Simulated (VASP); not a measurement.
# CrCl3 (P-1) in VASP: a series of runs

CrCl3 is run at these levels: PBEsol+U; tasks: single point.

Program: VASP 6.6.1. These are calculated values, not measurements. Logs are shortened: lines on timing, memory, paths and dates and some standing lists are left out, and cuts for length are marked.

**1. The cell of the first run**

The typed cell holds 16 atoms: a = 5.996 Å, b = 5.996 Å, c = 12.580 Å, α = 98.59°, β = 98.71°, γ = 119.95°.

**2. Single point, PBEsol+U, collinear spin, antiferromagnetic start**

INCAR reads:

```
SYSTEM = CrCl3
PREC = Accurate ; ENCUT = 520
EDIFF = 1E-7 ; ISMEAR = -1
SIGMA = 0.05 ; LREAL = Auto
LASPH = .TRUE. ; NELM = 150
ALGO = Normal ; ISIF = 2
LWAVE = .FALSE. ; LCHARG = .FALSE.
ISPIN = 2 ; MAGMOM = 3.07 -3.07 3.07 -3.07 0 0 0 0 0 0 0 0 0 0 0 0
LORBIT = 11 ; LMAXMIX = 4
LDAU = .TRUE. ; LDAUTYPE = 2
LDAUL = 2 -1 ; LDAUU = 3.5 0
LDAUJ = 0 0 ; LDAUPRINT = 1
GGA = PS ; NBANDS = 84
KPAR = 4
```

KPOINTS reads:

```
regular mesh
0
G
  6 6 2
  0 0 0
```

POSCAR reads:

```
CrCl3
1.0
    5.9959697142      0.0000000000      0.0000000000
   -2.9939539373      5.1951073216      0.0000000000
   -1.9042651628     -3.2670003662     11.9981134368
Cr Cl
4 12
Direct
    0.1666941700      0.8332679600      0.4999984550
    0.1666941700      0.8332679600      0.9999984550
    0.8333058300      0.1667320400      0.0000015450
    0.8333058300      0.1667320400      0.5000015450
    0.0739077800      0.4299099500      0.3887743950
    0.0739077800      0.4299099500      0.8887743950
    0.5703443000      0.9256745000      0.1111670150
    0.5703443000      0.9256745000      0.6111670150
    0.7863197500      0.7866495500      0.3882898700
    0.7863197500      0.7866495500      0.8882898700
    0.2136802500      0.2133504500      0.1117101300
    0.2136802500      0.2133504500      0.6117101300
    0.4296557000      0.0743255000      0.3888329850
    0.4296557000      0.0743255000      0.8888329850
    0.9260922200      0.5700900500      0.1112256050
    0.9260922200      0.5700900500      0.6112256050
```

Potentials or basis: VASP PAW PBE potentials, release 64 (Cr_pv, Cl).

Command:

```
cat potpaw_PBE.64/Cr_pv/POTCAR potpaw_PBE.64/Cl/POTCAR > POTCAR
mpirun -np 4 vasp_std > vasp.out
```

OUTCAR:

```text
SYSTEM = CrCl3
   PREC = Accurate
   ENCUT = 520
   EDIFF = 1E-7
   ISMEAR = -1
   LREAL = Auto
   LASPH = .TRUE.
   NELM = 150
   ISIF = 2
   ISPIN = 2
   LORBIT = 11
   GGA = PS

 ion  position               nearest neighbor table
   1  0.167  0.833  0.500-   8 2.35   5 2.35  13 2.35  16 2.35  12 2.35   9 2.35
   2  0.167  0.833  1.000-   7 2.35   6 2.35  14 2.35  15 2.35  11 2.35  10 2.35
   3  0.833  0.167  0.000-  14 2.35  15 2.35   7 2.35   6 2.35  10 2.35  11 2.35
   4  0.833  0.167  0.500-  13 2.35  16 2.35   8 2.35   5 2.35   9 2.35  12 2.35
   5  0.074  0.430  0.389-   1 2.35   4 2.35
   6  0.074  0.430  0.889-   2 2.35   3 2.35
   7  0.570  0.926  0.111-   2 2.35   3 2.35
   8  0.570  0.926  0.611-   1 2.35   4 2.35
   9  0.786  0.787  0.388-   4 2.35   1 2.35
  10  0.786  0.787  0.888-   3 2.35   2 2.35
  11  0.214  0.213  0.112-   2 2.35   3 2.35
  12  0.214  0.213  0.612-   1 2.35   4 2.35
  13  0.430  0.074  0.389-   4 2.35   1 2.35
  14  0.430  0.074  0.889-   3 2.35   2 2.35
  15  0.926  0.570  0.111-   3 2.35   2 2.35
  16  0.926  0.570  0.611-   4 2.35   1 2.35
[... 11 lines left out ...]
 A1 = (   2.9939539373,  -5.1951073216,   0.0000000000)
 A2 = (  13.0816282029,  -8.4621076878,  11.9981134368)
 A3 = (  -3.0020157769,  -5.1951073216,   0.0000000000)

Analysis of symmetry for initial positions (statically):
=====================================================================
 Subroutine PRICEL returns following result:

  LATTYP: Found a triclinic cell.
 ALAT       =     9.3237937487
 B/A-ratio  =     0.6746135005
 C/A-ratio  =     1.1136085829
 COS(alpha) =     0.0011237421
 COS(beta)  =     0.5575559402
 COS(gamma) =     0.7719591424
[... 12 lines left out ...]
 Subroutine GETGRP returns: Found  2 space group operations
 (whereof  2 operations were pure point group operations)
 out of a pool of  2 trial point group operations.

The static configuration has the point symmetry S_2 .

Analysis of symmetry for dynamics (positions and initial velocities):
=====================================================================
 Subroutine PRICEL returns following result:

  LATTYP: Found a triclinic cell.
 ALAT       =     9.3237937487
 B/A-ratio  =     0.6746135005
 C/A-ratio  =     1.1136085829
 COS(alpha) =     0.0011237421
 COS(beta)  =     0.5575559402
 COS(gamma) =     0.7719591424
[... 12 lines left out ...]
 Subroutine GETGRP returns: Found  2 space group operations
 (whereof  2 operations were pure point group operations)
 out of a pool of  2 trial point group operations.

The dynamic configuration has the point symmetry S_2 .

Analysis of structural, dynamic, and magnetic symmetry:
=====================================================================
 Subroutine PRICEL returns following result:

  LATTYP: Found a triclinic cell.
 ALAT       =     9.3237937487
 B/A-ratio  =     0.6746135005
 C/A-ratio  =     1.1136085829
 COS(alpha) =     0.0011237421
 COS(beta)  =     0.5575559402
 COS(gamma) =     0.7719591424
[... 12 lines left out ...]
 Subroutine GETGRP returns: Found  2 space group operations
 (whereof  2 operations were pure point group operations)
 out of a pool of  2 trial point group operations.

The overall configuration has the point symmetry S_2 .

 Subroutine INISYM returns: Found  2 space group operations
 (whereof  2 operations are pure point group operations),
 and found     2 'primitive' translations

----------------------------------------------------------------------------------------

                                     Primitive cell

  volume of cell :     186.8689
[... 109 lines left out ...]
   POTIM  = 0.5000    time-step for ionic-motion
   TEBEG  =    0.0;   TEEND  =   0.0 temperature during run
   PSTRESS=    0.0 pullay stress
   NELECT =     132.0000    total number of electrons
   NUPDOWN=      -1.0000    fix difference up-down
   EMIN   =  10.00;   EMAX   =-10.00  energy-range for DOS
   EFERMI =   0.00;   METHOD = LEGACY
   ISMEAR =    -1;   SIGMA  =   0.05  broadening in eV -4-tet -1-fermi 0-gaus
   EFERMI_NEDOS =   21; number of points for ismear=-14 and -15
   IALGO  =     38    algorithm
   IMIX   =      4    mixing-type and parameters
     AMIX     =   0.40;   BMIX     =  1.00
     AMIX_MAG =   1.60;   BMIX_MAG =  1.00
  volume/ion in A,a.u.               =      23.36       157.63
  Fermi-wavevector in a.u.,A,eV,Ry     =   1.157206  2.186801 18.219897  1.339125
  Thomas-Fermi vector in A             =   2.293819
   LORBIT       =     11    0 simple, 1 ext, 2 COOP (PROOUT), +10 PAW based schemes
 LDA+U is selected, type is set to LDAUTYPE =  2
   angular momentum for each species LDAUL =     2   -1
   U (eV)           for each species LDAUU =   3.5  0.0
   J (eV)           for each species LDAUJ =   0.0  0.0
   GGA     = PS    functional components
   LHFCALC =     F    Hartree Fock is set to
   AEXX    =    0.0000 exact exchange contribution
   IVDW    =     0    specifies the selected vdW correction
   LEPSILON=     F    determine dielectric tensor
   LRPA    =     F    only Hartree local field effects (RPA)
 spin polarized calculation
  energy-cutoff  :      520.00
  volume of cell :      373.74
 maximum number of plane-waves:     10088
 NGX is ok and might be reduce to    48
   NGX = 23   NGY = 23   NGZ = 47

 number of electron     132.0000000 magnetization       0.0000000

atom =   1  type =  1  l = 2

 onsite density matrix

spin component  1
[... 116 lines left out ...]
  o =  0.0366  v = -0.0079 -0.0035 -1.0000 -0.0014  0.0034  0.0000  0.0000  0.0000  0.0000  0.0000      0.0000  0.0000  0.0000  0.0000  0.0000  0.0000  0.0000  0.0000  0.0000  0.0000
  o =  0.0407  v = -0.2254 -0.1621  0.0058 -0.5586  0.7815  0.0000  0.0000  0.0000  0.0000  0.0000      0.0000  0.0000  0.0000  0.0000  0.0000  0.0000  0.0000  0.0000  0.0000  0.0000
  o =  0.0407  v =  0.7813  0.5590 -0.0071 -0.1600  0.2270  0.0000  0.0000  0.0000  0.0000  0.0000      0.0000  0.0000  0.0000  0.0000  0.0000  0.0000  0.0000  0.0000  0.0000  0.0000
  o =  0.1962  v =  0.3155 -0.4433 -0.0002  0.6830  0.4872  0.0000  0.0000  0.0000  0.0000  0.0000      0.0000  0.0000  0.0000  0.0000  0.0000  0.0000  0.0000  0.0000  0.0000  0.0000
  o =  0.1964  v = -0.4891  0.6817  0.0019  0.4425  0.3166  0.0000  0.0000  0.0000  0.0000  0.0000      0.0000  0.0000  0.0000  0.0000  0.0000  0.0000  0.0000  0.0000  0.0000  0.0000
  o =  0.3354  v =  0.0000  0.0000  0.0000  0.0000  0.0000  0.3372 -0.4753 -0.0003  0.6624  0.4708      0.0000  0.0000  0.0000  0.0000  0.0000  0.0000  0.0000  0.0000  0.0000  0.0000
  o =  0.3356  v =  0.0000  0.0000  0.0000  0.0000  0.0000 -0.4726  0.6611  0.0015  0.4746  0.3382      0.0000  0.0000  0.0000  0.0000  0.0000  0.0000  0.0000  0.0000  0.0000  0.0000
  o =  0.9322  v =  0.0000  0.0000  0.0000  0.0000  0.0000 -0.0037 -0.0009 -1.0000  0.0006  0.0003      0.0000  0.0000  0.0000  0.0000  0.0000  0.0000  0.0000  0.0000  0.0000  0.0000
  o =  0.9335  v =  0.0000  0.0000  0.0000  0.0000  0.0000  0.3320  0.2360 -0.0015 -0.5288  0.7446      0.0000  0.0000  0.0000  0.0000  0.0000  0.0000  0.0000  0.0000  0.0000  0.0000
  o =  0.9335  v =  0.0000  0.0000  0.0000  0.0000  0.0000  0.7434  0.5304 -0.0032  0.2374 -0.3310      0.0000  0.0000  0.0000  0.0000  0.0000  0.0000  0.0000  0.0000  0.0000  0.0000

 number of electron     132.0000018 magnetization      -0.0000000

 Free energy of the ion-electron system (eV)
  ---------------------------------------------------
  ext. energy  EPLUGINS =         0.00000000
  ---------------------------------------------------
  free energy    TOTEN  =       -74.59535014 eV

  energy without entropy =      -74.59535014  energy(sigma->0) =      -74.59535014

 E-fermi :   1.9840     XC(G=0):  -8.8955

 val. band max:        0.7571288537   @ k =   0.3333   0.3333   0.5000
 cond. band min:       3.4151221270   @ k =   0.3333   0.1667   0.5000
 fundamental gap:      2.6579932732
 Fermi energy:         1.9840192832

 spin component 1

 k-point     1 :       0.0000    0.0000    0.0000
  band No.  band energies     occupation
      1     -42.6483      1.00000
      2     -42.6483      1.00000
      3     -42.6478      1.00000
      4     -42.6478      1.00000
      5     -42.6449      1.00000
      6     -42.6449      1.00000
[... 3881 lines left out ...]
     77       5.3722      0.00000
     78       5.3830      0.00000

 [... further k-points ...]

 [bands above 78 left out]

------------------------ aborting loop because EDIFF is reached ----------------------------------------

  FORCE on cell =-STRESS in cart. coord.  units (eV):
  Direction    XX          YY          ZZ          XY          YZ          ZX
  --------------------------------------------------------------------------------------
  -------------------------------------------------------------------------------------
  Total        0.1069897      0.0941604      1.0588671     -0.0072152     -0.0081767     -0.0007819
  in kB        0.4586545      0.4036564      4.5392608     -0.0309310     -0.0350526     -0.0033517
  external PRESSURE =       1.8005239 kB  Pullay stress =       0.0000000 kB

 VOLUME and BASIS-vectors are now :
 -----------------------------------------------------------------------------
  energy-cutoff  :      520.00
  volume of cell :      373.74
      direct lattice vectors                 reciprocal lattice vectors
     5.995969714  0.000000000  0.000000000     0.166778694  0.096114998  0.052641492
    -2.993953937  5.195107322  0.000000000     0.000000000  0.192488805  0.052413323
    -1.904265163 -3.267000366 11.998113437     0.000000000  0.000000000  0.083346437

 POSITION                                       TOTAL-FORCE (eV/Angst)
 -----------------------------------------------------------------------------------
     -2.44740      2.69542      5.99904        -0.004935      0.003012     -0.000784
     -3.39953      1.06192     11.99809        -0.004935      0.003012     -0.000784
      4.49729      0.86619      0.00002         0.004935     -0.003012      0.000784
      3.54515     -0.76731      5.99908         0.004935     -0.003012      0.000784
     -1.58431      0.96330      4.66456         0.018219      0.001736     -0.038280
     -2.53644     -0.67020     10.66362         0.018219      0.001736     -0.038280
[... 8 lines left out ...]
      3.63419      2.59830      1.33450        -0.018219     -0.001736      0.038280
      2.68206      0.96480      7.33355        -0.018219     -0.001736      0.038280
 -----------------------------------------------------------------------------------
    total drift:                                0.000000      0.000000     -0.000000

  FREE ENERGIE OF THE ION-ELECTRON SYSTEM (eV)
  ---------------------------------------------------
  free  energy   TOTEN  =       -74.5953501372 eV

  energy  without entropy=      -74.5953501372  energy(sigma->0) =      -74.59535014

 total charge

# of ion       s       p       d       tot
------------------------------------------
    1        0.273   6.285   3.956  10.513
    2        0.273   6.285   3.956  10.513
    3        0.273   6.285   3.956  10.513
    4        0.273   6.285   3.956  10.513
    5        1.594   3.503   0.000   5.096
    6        1.594   3.503   0.000   5.096
[... 8 lines left out ...]
   15        1.594   3.503   0.000   5.096
   16        1.594   3.503   0.000   5.096
--------------------------------------------------
tot         20.213  67.171  15.822 103.207

 magnetization (x)

# of ion       s       p       d       tot
------------------------------------------
    1        0.017   0.027   2.953   2.996
    2       -0.017  -0.027  -2.953  -2.996
    3        0.017   0.027   2.953   2.996
    4       -0.017  -0.027  -2.953  -2.996
    5        0.000   0.000   0.000   0.000
    6       -0.000  -0.000   0.000  -0.000
[... 8 lines left out ...]
   15        0.000   0.000   0.000   0.000
   16       -0.000  -0.000   0.000  -0.000
--------------------------------------------------
tot          0.000   0.000   0.000   0.000
```

Run time: 19 min. Hardware: 4 MPI ranks of AMD EPYC 9R45 (Zen 5), shared host; peak memory 1.7 GiB.

What came out:

```yaml
Free_energy: -74.5954 eV
Pressure: 0.2 GPa
Largest_force: 0.047 eV/Å
Band_gap_on_the_k_mesh: 2.66 eV
Net_moment: 0.00 μB per cell
Site_moments: Cr +3.00, -3.00; Cl +0.00, -0.00 μB
Valence_electrons_inside_the_program's_atomic_spheres: Cr 10.51; Cl 5.10
```

Forces in eV/Å, atoms in the order of the input:
```
Cr  -0.005  0.003 -0.001
Cr  -0.005  0.003 -0.001
Cr   0.005 -0.003  0.001
Cr   0.005 -0.003  0.001
Cl   0.018  0.002 -0.038
Cl   0.018  0.002 -0.038
Cl   0.008 -0.017  0.041
Cl   0.008 -0.017  0.041
Cl  -0.011 -0.020 -0.041
Cl  -0.011 -0.020 -0.041
Cl   0.011  0.020  0.041
Cl   0.011  0.020  0.041
Cl  -0.008  0.017 -0.041
Cl  -0.008  0.017 -0.041
Cl  -0.018 -0.002  0.038
Cl  -0.018 -0.002  0.038
```

Stress tensor (GPa, compression positive):
```
0.05 0.00 0.00
0.00 0.04 0.00
0.00 0.00 0.45
```

Levels at points of the mesh, in eV from the valence-band top:
Spin up:
```tsv
k point	band 64	band 65	band 66	band 67	band 68	band 69
(0.00, 0.00, 0.00)	-0.18	-0.15	-0.14	2.79	2.80	2.80
(0.50, 0.00, 0.00)	-0.27	-0.15	-0.11	2.70	2.73	2.76
(0.00, 0.50, 0.00)	-0.27	-0.15	-0.11	2.70	2.73	2.76
(0.50, 0.50, 0.00)	-0.30	-0.20	-0.03	2.67	2.75	2.77
(0.00, 0.00, 0.50)	-0.18	-0.15	-0.15	2.77	2.77	2.83
(0.50, 0.00, 0.50)	-0.27	-0.16	-0.06	2.70	2.71	2.76
(0.00, 0.50, 0.50)	-0.27	-0.16	-0.06	2.70	2.71	2.76
(0.50, 0.50, 0.50)	-0.39	-0.08	-0.08	2.71	2.71	2.79
```
Spin down:
```csv
k point,band 62,band 63,band 64,band 65,band 66,band 67,band 68,band 69,band 70,band 71
"(0.00, 0.00, 0.00)",-0.38,-0.19,-0.18,-0.15,-0.14,2.79,2.80,2.80,2.80,4.25
"(0.50, 0.00, 0.00)",-0.47,-0.33,-0.27,-0.15,-0.11,2.70,2.73,2.76,2.79,4.23
"(0.00, 0.50, 0.00)",-0.47,-0.33,-0.27,-0.15,-0.11,2.70,2.73,2.76,2.79,4.23
"(0.50, 0.50, 0.00)",-0.46,-0.37,-0.30,-0.20,-0.03,2.67,2.75,2.77,2.81,4.23
"(0.00, 0.00, 0.50)",-0.44,-0.18,-0.18,-0.15,-0.15,2.77,2.77,2.83,2.83,4.26
"(0.50, 0.00, 0.50)",-0.44,-0.43,-0.27,-0.16,-0.06,2.70,2.71,2.76,2.84,4.24
"(0.00, 0.50, 0.50)",-0.44,-0.43,-0.27,-0.16,-0.06,2.70,2.71,2.76,2.84,4.24
"(0.50, 0.50, 0.50)",-0.46,-0.39,-0.39,-0.08,-0.08,2.71,2.71,2.79,2.79,4.26
```

Eigenvalues of the final occupation matrices:
```tsv
site	spin	trace	eigenvalues
site 1 d	1	3.47	0.34 0.34 0.93 0.93 0.93
site 1 d	2	0.51	0.04 0.04 0.04 0.20 0.20
site 2 d	1	0.51	0.04 0.04 0.04 0.20 0.20
site 2 d	2	3.47	0.34 0.34 0.93 0.93 0.93
site 3 d	1	3.47	0.34 0.34 0.93 0.93 0.93
site 3 d	2	0.51	0.04 0.04 0.04 0.20 0.20
site 4 d	1	0.51	0.04 0.04 0.04 0.20 0.20
site 4 d	2	3.47	0.34 0.34 0.93 0.93 0.93
```

Caveat: the PAW data sets were made with another functional, which shifts forces and pressure a little. A k mesh can miss the band edges.

(Continued in part 2 of 2.)
